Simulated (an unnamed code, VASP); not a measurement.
# Cs2InAgCl6 in two plane-wave programs

One calculation is typed for both programs; each brings its own data sets and cutoff. How far apart do they land? The cell is taken from a series of VASP runs on this material, whose earlier steps may have relaxed, scaled or displaced it; both programs get it as it stands. Other levels of theory on this material are compared in a session of their own.

Calculated with the unnamed code; plane waves, with VASP 6.6.1 beside it; band structure at LDA.

**1. Set-up**

The structure is cubic, space group Fm-3m (No. 225). The conventional cell has a = 10.194 Å, b = 10.194 Å, c = 10.194 Å, α = 90.00°, β = 90.00°, γ = 90.00°. Cs has 12 Cl at 3.60 Å nearest. Nearest to In lie 6 Cl at 2.50 Å. Nearest to Ag lie 6 Cl at 2.59 Å. Cl has 1 In at 2.50 Å and 1 Ag at 2.59 Å and 4 Cs at 3.60 Å nearest. Farther neighbours and most contacts between anions are not listed.

As a file:

```
Cs In Ag Cl
1.0
     0.00000    5.09706    5.09706
     5.09706    0.00000    5.09706
     5.09706    5.09706    0.00000
Cs In Ag Cl
2 1 1 6
Direct
  0.75000 0.75000 0.75000
  0.25000 0.25000 0.25000
  0.00000 0.00000 0.00000
  0.50000 0.50000 0.50000
  0.75440 0.75440 0.24560
  0.24560 0.24560 0.75440
  0.75440 0.24560 0.75440
  0.24560 0.75440 0.75440
  0.24560 0.75440 0.24560
  0.75440 0.24560 0.24560
```

**2. VASP: band structure, LDA**

Levels along a path test the potential and the projectors away from the mesh points.

Lines of VASP's logs that name or quote its potential files are left out.

The input, INCAR:

```
SYSTEM = Cs2InAgCl6
PREC = Accurate
ENCUT = 350
EDIFF = 1E-06
NELM = 100
ISMEAR = 0
SIGMA = 0.03
LREAL = .FALSE.
ALGO = Normal
GGA = CA
NBANDS = 66
LASPH = .TRUE.
LORBIT = 11
LWAVE = .FALSE.
LCHARG = .FALSE.
KPAR = 8
NCORE = 2
```

The input, POSCAR:

```
Cs2InAgCl6
1.0
    0.0000000000      5.0970572720      5.0970572720
    5.0970572720      0.0000000000      5.0970572720
    5.0970572720      5.0970572720      0.0000000000
Cs In Ag Cl
2 1 1 6
Direct
    0.7500000000      0.7500000000      0.7500000000
    0.2500000000      0.2500000000      0.2500000000
    0.0000000000      0.0000000000      0.0000000000
    0.5000000000      0.5000000000      0.5000000000
    0.7543975767      0.7543975767      0.2456024233
    0.2456024233      0.2456024233      0.7543975767
    0.7543975767      0.2456024233      0.7543975767
    0.2456024233      0.7543975767      0.7543975767
    0.2456024233      0.7543975767      0.2456024233
    0.7543975767      0.2456024233      0.2456024233
```

The input, KPOINTS:

```
Automatic mesh
0
Gamma
4 4 4
0 0 0
```

The input, KPOINTS_OPT:

```
Line mode
8
Line-mode
Reciprocal
  0.00000000   0.00000000   0.00000000 GAMMA
  0.50000000   0.00000000   0.50000000 X

  0.50000000   0.00000000   0.50000000 X
  0.50000000   0.25000000   0.75000000 W

  0.50000000   0.25000000   0.75000000 W
  0.37500000   0.37500000   0.75000000 K

  0.37500000   0.37500000   0.75000000 K
  0.00000000   0.00000000   0.00000000 GAMMA

  0.00000000   0.00000000   0.00000000 GAMMA
  0.50000000   0.50000000   0.50000000 L

  0.50000000   0.50000000   0.50000000 L
  0.62500000   0.25000000   0.62500000 U

  0.62500000   0.25000000   0.62500000 U
  0.50000000   0.25000000   0.75000000 W

  0.50000000   0.25000000   0.75000000 W
  0.50000000   0.50000000   0.50000000 L

  0.50000000   0.50000000   0.50000000 L
  0.37500000   0.37500000   0.75000000 K

  0.62500000   0.25000000   0.62500000 U
  0.50000000   0.00000000   0.50000000 X
```

PAW data sets: Cs_sv, In_d, Ag and Cl (LDA family, release 64).

The run is started by

```bash
mpirun -np 16 vasp_std
```

Numbers of over 12 decimals in the logs are rounded to 6 here.

The program printed:

```text
[banner, memory and clock lines left out]
running   16 mpi-ranks, on    1 nodes
 distrk:  each k-point on    2 cores,    8 groups
 distr:  one band on    2 cores,    1 groups

 POSCAR found type information on POSCAR CsInAgCl
 POSCAR found :  4 types and      10 ions
 LDA part: xc-table for (Slater(with rela. corr.)+CA(PZ))
 , standard interpolation
 POSCAR, INCAR and KPOINTS ok, starting setup
 FFT: planning ... GRIDC
 FFT: planning ... GRID_SOFT
 FFT: planning ... GRID
 WAVECAR not read
 entering main loop
       N       E                     dE             d eps       ncg     rms          rms(c)
DAV:   1     0.584926274580E+03    0.58493E+03   -0.28398E+04  1056   0.883E+02
DAV:   2     0.331981351987E+02   -0.55173E+03   -0.51445E+03  1202   0.238E+02
DAV:   3    -0.355106253142E+02   -0.68709E+02   -0.67572E+02  1302   0.983E+01
DAV:   4    -0.381344631667E+02   -0.26238E+01   -0.26116E+01  1296   0.209E+01
DAV:   5    -0.382470600326E+02   -0.11260E+00   -0.11256E+00  1584   0.433E+00    0.124E+01
DAV:   6    -0.369062596646E+02    0.13408E+01   -0.23881E+00  1384   0.121E+01    0.861E+00
DAV:   7    -0.367981344165E+02    0.10813E+00   -0.10500E+00  1600   0.561E+00    0.372E+00
DAV:   8    -0.367856311670E+02    0.12503E-01   -0.11972E-01  1528   0.144E+00    0.922E-01
DAV:   9    -0.367844491843E+02    0.11820E-02   -0.58243E-03  1288   0.273E-01    0.268E-01
DAV:  10    -0.367843731610E+02    0.76023E-04   -0.38828E-04  1664   0.173E-01    0.102E-01
DAV:  11    -0.367843932832E+02   -0.20122E-04   -0.14842E-04  1296   0.403E-02    0.377E-02
DAV:  12    -0.367843932704E+02    0.12872E-07   -0.83606E-06  1520   0.182E-02
   1 F= -.36784393E+02 E0= -.36784393E+02  d E =-.198968E-18
 Start KPOINTS_OPT (optional k-point list driver)
k-point batch [1-8\80]
       N       E                     dE             ncg
DAV:   1     0.174445119429E+04   -0.39740E+04     1064
DAV:   2    -0.269348946988E+04   -0.44379E+04     1192
DAV:   3    -0.327238524701E+04   -0.57890E+03     1276
DAV:   4    -0.329545383862E+04   -0.23069E+02     1280
DAV:   5    -0.329631993656E+04   -0.86610E+00     1518
DAV:   6    -0.329634737508E+04   -0.27439E-01     1400
DAV:   7    -0.329634830225E+04   -0.92717E-03     1560
DAV:   8    -0.329634831144E+04   -0.91866E-05     1384
DAV:   9    -0.329634831157E+04   -0.12764E-06      928
[...]
k-point batch [73-80\80]
       N       E                     dE             ncg
DAV:   1     0.163257594908E+04   -0.95973E+04     1056
DAV:   2    -0.273775812020E+04   -0.43703E+04     1184
DAV:   3    -0.330451869164E+04   -0.56676E+03     1232
DAV:   4    -0.332811816071E+04   -0.23599E+02     1360
DAV:   5    -0.332900840152E+04   -0.89024E+00     1528
DAV:   6    -0.332903483670E+04   -0.26435E-01     1520
DAV:   7    -0.332903547800E+04   -0.64130E-03     1544
DAV:   8    -0.332903548519E+04   -0.71889E-05     1464
DAV:   9    -0.332903548529E+04   -0.98290E-07      976
```

From OUTCAR (step 2):

```text
ion  position               nearest neighbor table
   1  0.750  0.750  0.750-
   2  0.250  0.250  0.250-
   3  0.000  0.000  0.000-   5 2.50   6 2.50   7 2.50   8 2.50   9 2.50  10 2.50
   4  0.500  0.500  0.500-   5 2.59   6 2.59   7 2.59   8 2.59   9 2.59  10 2.59
   5  0.754  0.754  0.246-   3 2.50   4 2.59
   6  0.246  0.246  0.754-   3 2.50   4 2.59
   7  0.754  0.246  0.754-   3 2.50   4 2.59
   8  0.246  0.754  0.754-   3 2.50   4 2.59
   9  0.246  0.754  0.246-   3 2.50   4 2.59
  10  0.754  0.246  0.246-   3 2.50   4 2.59

  LATTYP: Found a face centered cubic cell.
 ALAT       =    10.1941145440

 Subroutine GETGRP returns: Found 48 space group operations
 (whereof 48 operations were pure point group operations)

The static configuration has the point symmetry O_h .

 Found      8 irreducible k-points:

   k-points           NKPTS =      8   k-points in BZ     NKDIM =      8   number of bands    NBANDS=     66

   dimension x,y,z NGX =    48 NGY =   48 NGZ =   48
   dimension x,y,z NGXF=    96 NGYF=   96 NGZF=   96

   ENCUT  =  350.0 eV  25.72 Ry    5.07 a.u.  11.00 11.00 11.00*2*pi/ulx,y,z

   NELECT =      84.0000    total number of electrons

 k-points in reciprocal lattice and weights: Automatic mesh
   0.00000000  0.00000000  0.00000000       0.016
   0.25000000  0.00000000  0.00000000       0.125
   0.50000000  0.00000000  0.00000000       0.062
   0.25000000  0.25000000  0.00000000       0.094
   0.50000000  0.25000000  0.00000000       0.375
  -0.25000000  0.25000000  0.00000000       0.188
   0.50000000  0.50000000  0.00000000       0.047
  -0.25000000  0.50000000  0.25000000       0.094

 average (electrostatic) potential at core
       1 -46.2189       2 -46.2189       3 -97.9200       4 -75.2644       5 -96.4420
       6 -96.4420       7 -96.4420       8 -96.4420       9 -96.4420      10 -96.4420

 E-fermi :   2.2786

 k-point     1 :       0.0000    0.0000    0.0000
  band No.  band energies     occupation
    ...
     38       0.8386      2.00000
     39       0.8386      2.00000
     40       0.8386      2.00000
     41       2.0979      2.00000
     42       2.0979      2.00000
     43       2.7315      0.00000
     44       6.8117      0.00000
     45       6.8117      0.00000
     46       6.8117      0.00000
     47       6.8352      0.00000
    ...

 k-point     2 :       0.2500    0.0000    0.0000
  band No.  band energies     occupation
    ...
     38       0.6364      2.00000
     39       0.6364      2.00000
     40       0.7231      2.00000
     41       1.7347      2.00000
     42       1.7347      2.00000
     43       3.5489      0.00000
     44       6.6402      0.00000
     45       7.4083      0.00000
     46       7.4233      0.00000
     47       7.4233      0.00000
    ...

 k-point     3 :       0.5000    0.0000    0.0000
  band No.  band energies     occupation
    ...
     38       0.5131      2.00000
     39       0.5932      2.00000
     40       0.5932      2.00000
     41       1.4282      2.00000
     42       1.4282      2.00000
     43       4.5716      0.00000
     44       5.9094      0.00000
     45       8.1148      0.00000
     46       8.1818      0.00000
     47       8.1818      0.00000
    ...

  Total       -0.1152807     -0.1152807     -0.1152807      0.0000000     -0.0000000     -0.0000000
  in kB       -0.6973948     -0.6973948     -0.6973948      0.0000000     -0.0000000     -0.0000000
  external PRESSURE =      -0.6973948 kB  Pullay stress =       0.0000000 kB

  energy-cutoff  :      350.00
  volume of cell :      264.84
      direct lattice vectors                 reciprocal lattice vectors
     0.000000000  5.097057272  5.097057272    -0.098095818  0.098095818  0.098095818
     5.097057272  0.000000000  5.097057272     0.098095818 -0.098095818  0.098095818
     5.097057272  5.097057272  0.000000000     0.098095818  0.098095818 -0.098095818

 POSITION                                       TOTAL-FORCE (eV/Angst)
 -----------------------------------------------------------------------------------
      7.64559      7.64559      7.64559        -0.000000      0.000000     -0.000000
      2.54853      2.54853      2.54853        -0.000000     -0.000000      0.000000
      0.00000      0.00000      0.00000        -0.000000      0.000000      0.000000
      5.09706      5.09706      5.09706        -0.000000     -0.000000     -0.000000
      5.09706      5.09706      7.69042        -0.000000      0.000000      0.000858
      5.09706      5.09706      2.50370        -0.000000      0.000000     -0.000858
      5.09706      7.69042      5.09706        -0.000000      0.000858      0.000000
      7.69042      5.09706      5.09706         0.000858      0.000000      0.000000
      5.09706      2.50370      5.09706        -0.000000     -0.000858      0.000000
      2.50370      5.09706      5.09706        -0.000858      0.000000      0.000000
 -----------------------------------------------------------------------------------
    total drift:                               -0.000000     -0.000000     -0.000000

  FREE ENERGIE OF THE ION-ELECTRON SYSTEM (eV)
  ---------------------------------------------------
  free  energy   TOTEN  =       -36.7843932704 eV

  energy  without entropy=      -36.7843932704  energy(sigma->0) =      -36.78439327

 total charge
# of ion       s       p       d       tot
------------------------------------------
    1        1.837   4.686   0.031   6.554
    2        1.837   4.686   0.031   6.554
    3        0.717   0.627   9.993  11.337
    4        0.248   0.222   9.324   9.794
    5        1.595   3.506   0.000   5.100
    6        1.595   3.506   0.000   5.100
    7        1.595   3.506   0.000   5.100
    8        1.595   3.506   0.000   5.100
    9        1.595   3.506   0.000   5.100
   10        1.595   3.506   0.000   5.100
--------------------------------------------------
tot         14.207  31.257  19.378  64.842

[... 3 further parts left out ...]
```

The run ends at a pressure of -0.07 GPa, with forces up to 8.6e-4 eV/Å.

(Part 1 of 2 ends here.)

[Lines on the potential files, build, host, timing and source positions are cut from VASP's logs without a mark.]

[Logs are printed without paths, hosts, clocks, repeated set-up lines and the standing remarks that a program may print on its own settings, such as how far it seeks lower states.]

[Hosts, paths, dates, database ids (printed as entryN), source tags and the programs' standing remarks are cut or masked in the printed files.]
